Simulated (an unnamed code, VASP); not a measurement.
# Cross-check of CdS (Hawleyite) between VASP and the unnamed code

Aim: how closely do two programs agree when they are given the same cell, functional and k mesh? The cell is taken from a series of runs on this material, whose earlier steps may have relaxed, scaled, displaced or heated it; both programs get it as it stands.

Calculated with the unnamed code; plane waves, with VASP 6.6.1 beside it; PBE.

### Step 1. The starting structure

It takes space group F-43m (No. 216, cubic). The conventional cell has a = 5.794 Å, b = 5.794 Å, c = 5.794 Å, α = 90.00°, β = 90.00°, γ = 90.00°. Nearest to Cd lie 4 S at 2.51 Å. S has 4 Cd at 2.51 Å nearest. Farther neighbours and most contacts between anions are not listed.

### Step 2. The unnamed code: single point, PBE

The unnamed code runs on its default PAW (the set named soft_2) files.

With cell and atoms fixed, the geometry can't cause a difference; cores, projectors, grids and the points listed under the comparison can.

The input, input.yaml:

```yaml
crystal:
  lattice:
    - [0.0, 2.8969255847, 2.8969255847]
    - [2.8969255847, 0.0, 2.8969255847]
    - [2.8969255847, 2.8969255847, 0.0]
  atoms:
    - { symbol: Cd, position: [0.0, 0.0, 0.0] }
    - { symbol: S, position: [0.75, 0.75, 0.75] }
kpoints:
  mp_grid: { grid: [7, 7, 7] }
scf:
  occupations: { method: fixed }
hamiltonian:
  xc: pbe
  pseudopotentials: { kind: paw }
output:
  optics:
    e_range: [0, 14]
    de: 0.05
    sigma: 0.1
    nscf_kmesh: { grid: [8, 8, 8] }
    bands: { spectra_wanted_up_to: 14 }
```

On the command line:

```bash
> dft run input.yaml --threads 4 --pin off --max-ram 8192MiB --backend cpu --events-out ev --progress --plain --runs-dir out
```

Numbers of over 12 decimals in the logs are rounded to 6 here.

Output:

```text
Engine: dft, x86_64-unknown-linux-gnu
Pseudopotentials: kind: paw
Pseudopotential: Cd, paw, valence charge 20, recommended cutoff 420 eV (normal), Cd.paw
Pseudopotential: S, paw, valence charge 6, recommended cutoff 420 eV (normal), S.paw
Functional definition: PBE
  parameter kappa = 0.804
  parameter beta = 0.066725
  exchange = pbe_x(kappa = kappa, mu = beta*pi^2/3)
  correlation = pbe_c(beta = beta)
Crystal: 2 atoms, lattice volume = 48.623 Å³
Basis set: ecut = 420 eV, 941 PW (Γ)
Bands: 17, of which v1, the nominal top of the filled ones, is band 13 counted from 1 (12 counted from 0)
Symmetry: 24 space group operations
Space group: F-43m (ITA 216), of the structure as read, at distance tolerance 3.6e-5 Å
k-points: 20 of 343 (time reversal used)
Non-local potential: Cd, projectors of the file, l = 0: 3, l = 1: 2, l = 2: 2, l = 3: 1
Non-local potential: S, projectors of the file, l = 0: 2, l = 1: 2, l = 2: 2
PAW form: soft (Blöchl's): semilocal exchange-correlation on the pseudo side does not see the compensation charge
PAW one-centre angular grid: Cd, 590 points (default); XC on 64 Gauss nodes
PAW one-centre angular grid: S, 110 points (default); XC on 64 Gauss nodes
Initial density: superposition of atomic densities (neutral atoms: chi_scale 0, normalization atom), corrected by the library's trained network
Initial wavefunctions: pseudopotential atomic-orbital guess
Functional: x = pbe(κ = 0.804, μ = 0.219515), c = pbe(β = 0.066725)
SCF iter   1: F=—  HF=-9157.784674 eV  |F-HF|=—  |Δ(HF+E_count)|=         —  Δρ=5.87e-4  dr2=1.82e-4  ethr=1.77e-3  ⟨swp⟩=4.8  Hψ=1462  notcnv=0  defer=37
preconditioner: auto → none  [insulator: Δε(μ)=1.184 eV  Ē_g=12.461 eV  n_scr=14 (ndim 8)  ℏωp=22.6 eV  f_vac=0.127  ε∞_Penn≈4.3]
SCF iter   2: F=—  HF=-9157.785349 eV  |F-HF|=—  |Δ(HF+E_count)|=   6.75e-4  Δρ=3.22e-4  dr2=2.92e-5  ethr=7.01e-7  ⟨swp⟩=2.5  Hψ=820  notcnv=0  defer=37
SCF iter   3: F=—  HF=-9157.785375 eV  |F-HF|=—  |Δ(HF+E_count)|=   2.62e-5  Δρ=1.15e-4  dr2=2.86e-6  ethr=1.12e-7  ⟨swp⟩=2.2  Hψ=547  notcnv=0  defer=37
SCF iter   4: F=—  HF=-9157.785393 eV  |F-HF|=—  |Δ(HF+E_count)|=   1.80e-5  Δρ=2.99e-5  dr2=2.19e-7  ethr=1.10e-8  ⟨swp⟩=2.0  Hψ=520  notcnv=0
SCF iter   5: F=—  HF=-9157.785395 eV  |F-HF|=—  |Δ(HF+E_count)|=   1.62e-6  Δρ=7.05e-6  dr2=3.33e-8  ethr=8.44e-10  ⟨swp⟩=2.0  Hψ=520  notcnv=0  defer=2
SCF iter   6: F=—  HF=-9157.785395 eV  |F-HF|=—  |Δ(HF+E_count)|=   6.23e-8  Δρ=3.44e-6  dr2=3.73e-9  ethr=1.28e-10  ⟨swp⟩=2.0  Hψ=520  notcnv=0  defer=3
SCF iter   7: F=—  HF=-9157.785395 eV  |F-HF|=—  |Δ(HF+E_count)|=   3.47e-9  Δρ=2.24e-7  dr2=1.80e-11  ethr=1.43e-11  ⟨swp⟩=2.1  Hψ=517  notcnv=0  defer=4
SCF iter   8: F=-9157.785395 eV  HF=-9157.785395 eV  |F-HF|=0.00e0  |Δ(HF+E_count)|=  1.09e-10  Δρ=4.79e-8  dr2=5.14e-13  ethr=1.00e-12  ⟨swp⟩=5.1  Hψ=1170  notcnv=0
SCF 1 converged in 8 iterations: F = -9157.785395 eV  dr2 = 5.14e-13
  greatest PAW one-centre occupation: 1.000 electrons in one spin orbital (limit 2), on the Cd atom at site 0 (counted from 0), in its partial waves of l = 0
NSCF: frozen V_eff on 29 k-points
output.optics: what the bands over the 29 summed would add to eps1, eps2 and the energy-loss function is held between a lower and an upper bound (8 Lanczos steps). eps1, eps2 and their loss function (loss_summed_bands) are given on every row as the summed bands alone make them. Along an axis, on a row where the two bounds hold the loss function to about 1 % of the greater of itself and 0.5 % of |1/eps|, its cell (loss_completed) is given, with the completed eps1 and eps2 that it is formed of (a cell that is left empty reads nan in the table and null in the record). The two bounds hold it so along every axis on all 281 rows up to 14.000 eV. [rest of the remark cut]
SCF converged after 8 iterations
Free energy (F): -9157.785395 eV
Harris-Foulkes:  -9157.785395 eV  (|F-HF|=0.00e0)
Internal energy: -9157.785395 eV  (E = F + TS)
E sigma→0 (E₀):  -9157.785395 eV
Fermi energy:    7.200292 eV
--- Per-component energies (eV) ---
  E_band       = -500.563534
  E_kinetic    = 612.557871
  E_local      = -3981.968871  (includes V_loc(G=0)·N_el)
  E_nonlocal   = 62.121711
  E_hartree    = 1830.707853
  E_xc         = -274.251818
  E_vxc        = -309.602171  (∫ρ·V_xc dr)
  E_paw        = -4683.693402  (= ΣΔE_a)
  E_vpaw       = -545.087763  (= ΣTr[D̂ρ^β])
  E_aug_tail   = 0.000016  (compensation charges beyond the density's cutoff)
  E_ewald      = -2723.258754
  E_smearing   = -0.000000  (= −TS)
  E_closure    = -0.000000  (closes the sum)
  Σ components = -9157.785395   (vs F -9157.785395, Δ=0.00e0)
--- Band table (eV; the first three rows and the last of 20) ---
  k-point 0: bands = [... 9 lower, -0.0890, 7.2003, 7.2003, 7.2003, 8.3882, 13.7193, 13.7193, 13.7193]
  k-point 1: bands = [... 9 lower, -0.0901, 5.9564, 7.0385, 7.0385, 9.3706, 13.4268, 13.9734, 13.9734]
  k-point 2: bands = [... 9 lower, -0.0798, 4.2453, 6.7035, 6.7035, 10.1335, 13.6553, 14.2683, 14.2683]
  k-point 19: bands = [... 9 lower, 0.5460, 3.1954, 4.6391, 5.3604, 12.1707, 12.8229, 14.6139, 15.6756]
```

It took 21 s on 4 threads of AMD EPYC (Zen 3), shared host; peak memory 0.64 GiB.

### Step 3. VASP: single point, PBE

The same cell, functional and mesh now go to VASP, with its own data sets.

Lines of VASP's logs that name or quote its potential files are left out.

The input, INCAR:

```
PREC = Accurate ; ENCUT = 520
EDIFF = 1E-7 ; ISMEAR = 0
SIGMA = 0.01 ; LREAL = F
LASPH = T ; NELM = 60
ALGO = Normal ; ISIF = 2
LWAVE = F ; LCHARG = T
GGA = PE ; LELF = T
LVHAR = T ; NBANDS = 16
```

The input, POSCAR:

```
CdS
1.0
    0.0000000000      2.8969255847      2.8969255847
    2.8969255847      0.0000000000      2.8969255847
    2.8969255847      2.8969255847      0.0000000000
Cd S
1 1
Direct
    0.0000000000      0.0000000000      0.0000000000
    0.7500000000      0.7500000000      0.7500000000
```

The input, KPOINTS:

```
regular mesh
0
Gamma
  7 7 7
```

The projector-augmented-wave data sets are Cd and S (PBE family, release 64).

On the command line:

```bash
> mpirun -np 1 vasp_std > vasp.out
```

Output:

```text
[banner, memory and clock lines left out]
POSCAR found type information on POSCAR CdS
 POSCAR found :  2 types and       2 ions
 LDA part: xc-table for (Slater+PW92), standard interpolation
 POSCAR, INCAR and KPOINTS ok, starting setup
 FFT: planning ... GRIDC
 FFT: planning ... GRID_SOFT
 FFT: planning ... GRID
 WAVECAR not read
 entering main loop
N       E                     dE             d eps       ncg     rms          rms(c)
DAV:   1     0.110652595889E+03    0.11065E+03   -0.91317E+03   640   0.103E+03
DAV:   2    -0.239112401279E+01   -0.11304E+03   -0.10670E+03   760   0.257E+02
DAV:   3    -0.661241154652E+01   -0.42213E+01   -0.42134E+01   800   0.517E+01
DAV:   4    -0.663818373927E+01   -0.25772E-01   -0.25770E-01   752   0.396E+00
DAV:   5    -0.663853312154E+01   -0.34938E-03   -0.34938E-03   848   0.435E-01    0.849E+00
DAV:   6    -0.611620161661E+01    0.52233E+00   -0.82181E-01   968   0.117E+01    0.675E+00
DAV:   7    -0.609595027871E+01    0.20251E-01   -0.20433E-01   808   0.310E+00    0.324E+00
DAV:   8    -0.609628625750E+01   -0.33598E-03   -0.19170E-02   752   0.178E+00    0.326E-01
DAV:   9    -0.609619627144E+01    0.89986E-04   -0.21733E-03   784   0.711E-01    0.591E-02
DAV:  10    -0.609630970382E+01   -0.11343E-03   -0.24138E-04   800   0.164E-01    0.640E-02
DAV:  11    -0.609638833063E+01   -0.78627E-04   -0.12258E-04   760   0.903E-02    0.203E-02
DAV:  12    -0.609638124173E+01    0.70889E-05   -0.25046E-05   840   0.677E-02    0.103E-02
DAV:  13    -0.609638250352E+01   -0.12618E-05   -0.43909E-06   720   0.134E-02    0.133E-02
DAV:  14    -0.609638221148E+01    0.29204E-06   -0.35970E-07   848   0.341E-03    0.497E-03
DAV:  15    -0.609638220382E+01    0.76611E-08   -0.20668E-08   448   0.100E-03
   1 F= -.60963822E+01 E0= -.60963822E+01  d E =-.251811E-12
```

Parts of OUTCAR (step 3):

```text
 ion  position               nearest neighbor table
   1  0.000  0.000  0.000-   2 2.51   2 2.51   2 2.51   2 2.51
   2  0.750  0.750  0.750-   1 2.51   1 2.51   1 2.51   1 2.51

----------------------------------------------------------------------------------------

  volume of cell :      48.6230

  direct lattice vectors                    reciprocal lattice vectors
     0.000000000  2.896925585  2.896925585    -0.172596770  0.172596770  0.172596770
     2.896925585  0.000000000  2.896925585     0.172596770 -0.172596770  0.172596770
     2.896925585  2.896925585  0.000000000     0.172596770  0.172596770 -0.172596770

 Following reciprocal coordinates:
            Coordinates               Weight
  0.000000  0.000000  0.000000      1.000000
  0.142857  0.000000  0.000000      8.000000
  0.285714  0.000000  0.000000      8.000000
  0.428571  0.000000  0.000000      8.000000
  0.142857  0.142857  0.000000      6.000000
  0.285714  0.142857  0.000000     24.000000
  0.428571  0.142857  0.000000     24.000000
 -0.428571  0.142857  0.000000     24.000000
 -0.285714  0.142857  0.000000     24.000000
 -0.142857  0.142857  0.000000     12.000000
  0.285714  0.285714  0.000000      6.000000
  0.428571  0.285714  0.000000     24.000000
 -0.428571  0.285714  0.000000     24.000000
 -0.285714  0.285714  0.000000     12.000000
  0.428571  0.428571  0.000000      6.000000
 -0.428571  0.428571  0.000000     12.000000
  0.428571  0.285714  0.142857     24.000000
 -0.428571  0.285714  0.142857     48.000000
 -0.428571  0.428571  0.142857     24.000000
 -0.285714  0.428571  0.142857     24.000000
   k-points           NKPTS =     20   k-points in BZ     NKDIM =     20   number of bands    NBANDS=     16
   number of dos      NEDOS =    301   number of ions     NIONS =      2
   total plane-waves  NPLWV =  27000
   dimension x,y,z NGX =    30 NGY =   30 NGZ =   30
   dimension x,y,z NGXF=    60 NGYF=   60 NGZF=   60
   ions per type =               1   1
   NGX,Y,Z   is equivalent  to a cutoff of  12.17, 12.17, 12.17 a.u.
[...]
7      -2.8690      2.00000
      8      -0.0147      2.00000
      9       0.5502      2.00000
     10       5.2852      0.00000
     11       7.7175      0.00000
     12       8.9273      0.00000
     13       9.2317      0.00000
     14      13.0021      0.00000
     15      13.4050      0.00000
     16      14.0968      0.00000

 k-point     9 :      -0.2857    0.1429    0.0000
  band No.  band energies     occupation
      1     -10.6287      2.00000
      2      -6.1836      2.00000
      3      -6.1781      2.00000
      4      -5.8503      2.00000
      5      -5.8151      2.00000
      6      -5.6849      2.00000
      7      -1.9541      2.00000
      8       0.0540      2.00000
      9       0.8872      2.00000
     10       5.2251      0.00000
     11       7.9389      0.00000
     12       8.2964      0.00000
     13       8.8256      0.00000
     14      11.7976      0.00000
     15      13.6393      0.00000
     16      14.1140      0.00000

 k-point    10 :      -0.1429    0.1429    0.0000
  band No.  band energies     occupation
      1     -10.8036      2.00000
      2      -6.2483      2.00000
      3      -6.2241      2.00000
      4      -6.1195      2.00000
      5      -5.8245      2.00000
      6      -5.7822      2.00000
      7      -0.6290      2.00000
      8       0.5934      2.00000
      9       1.2437      2.00000
     10       4.5486      0.00000
     11       7.5123      0.00000
     12       8.5216      0.00000
     13       8.5218      0.00000
     14      11.4314      0.00000
     15      12.5745      0.00000
     16      14.8066      0.00000

 k-point    11 :       0.2857    0.2857    0.0000
  band No.  band energies     occupation
      1     -10.6457      2.00000
      2      -6.1066      2.00000
      3      -6.1044      2.00000
      4      -6.1044      2.00000
      5      -5.7906      2.00000
      6      -5.7494      2.00000
      7      -1.2099      2.00000
      8       0.2218      2.00000
      9       0.2218      2.00000
     10       5.3230      0.00000
     11       6.1078      0.00000
     12       9.8216      0.00000
     13      10.0997      0.00000
     14      10.0997      0.00000
     15      13.4641      0.00000
     16      16.6619      0.00000

------------------------ aborting loop because EDIFF is reached ----------------------------------------

  FORCE on cell =-STRESS in cart. coord.  units (eV):
  Direction    XX          YY          ZZ          XY          YZ          ZX
  --------------------------------------------------------------------------------------
  augment    15.05791    15.05791    15.05791    -0.00001    -0.00001    -0.00001
  -------------------------------------------------------------------------------------
  Total        1.4078496      1.4078496      1.4078496      0.0000000     -0.0000000      0.0000000
  in kB       46.3900475     46.3900475     46.3900475      0.0000000     -0.0000000      0.0000000
  external PRESSURE =      46.3900475 kB  Pullay stress =       0.0000000 kB

 VOLUME and BASIS-vectors are now :
 -----------------------------------------------------------------------------
  energy-cutoff  :      520.00
  volume of cell :       48.62
      direct lattice vectors                 reciprocal lattice vectors
     0.000000000  2.896925585  2.896925585    -0.172596770  0.172596770  0.172596770
     2.896925585  0.000000000  2.896925585     0.172596770 -0.172596770  0.172596770
     2.896925585  2.896925585  0.000000000     0.172596770  0.172596770 -0.172596770

 POSITION                                       TOTAL-FORCE (eV/Angst)
 -----------------------------------------------------------------------------------
      0.00000      0.00000      0.00000        -0.000000     -0.000000      0.000000
      4.34539      4.34539      4.34539         0.000000      0.000000     -0.000000
 -----------------------------------------------------------------------------------
    total drift:                                0.000001      0.000001      0.000001

  FREE ENERGIE OF THE ION-ELECTRON SYSTEM (eV)
  ---------------------------------------------------
  free  energy   TOTEN  =        -6.0963822038 eV

  energy  without entropy=       -6.0963822038  energy(sigma->0) =       -6.09638220

[... 9 further parts left out ...]
```

The run ends at a pressure of 4.64 GPa.

### Step 4. Comparison

Known differences besides the potentials themselves: fixed occupations in the unnamed code, narrow Gaussian smearing in VASP; the data sets hold 26 valence electrons in the unnamed code (on its default PAW (the set named soft_2) files) and 18 in VASP; the cutoff is 420 eV in the unnamed code and 520 eV in VASP. Total energies have different zeros and are not compared.

The two programs side by side:

```tsv
quantity	unnamed code	VASP	difference
gap on the k mesh (eV)	1.188	1.194	-0.006
```

A gap on the mesh is an upper bound, since the band edges may lie between its points.

### Step 5. Summary of results

```
difference in gap on the k mesh (single point, PBE) : -0.0055 eV
```

**Reading.** The difference in gap on the k mesh is -0.0055 eV (single point, PBE), within the 0.08 eV picked in this series as the mark of a large difference. The data sets hold unlike numbers of valence electrons (26 in the unnamed code and 18 in VASP), so part of the differences may come from the potentials. Such differences can come from data sets, numerical settings and the points named under the comparisons, not from the functional's error against experiment.

[Lines on the potential files, build, host, timing and source positions are cut from VASP's logs without a mark.]

[Logs are printed without paths, hosts, clocks, repeated set-up lines and the standing remarks that a program may print on its own settings, such as how far it seeks lower states.]

[Hosts, paths, dates, database ids (printed as entryN), source tags and the programs' standing remarks are cut or masked in the printed files.]

[VASP runs that did not converge can be left out without a line of their own.]
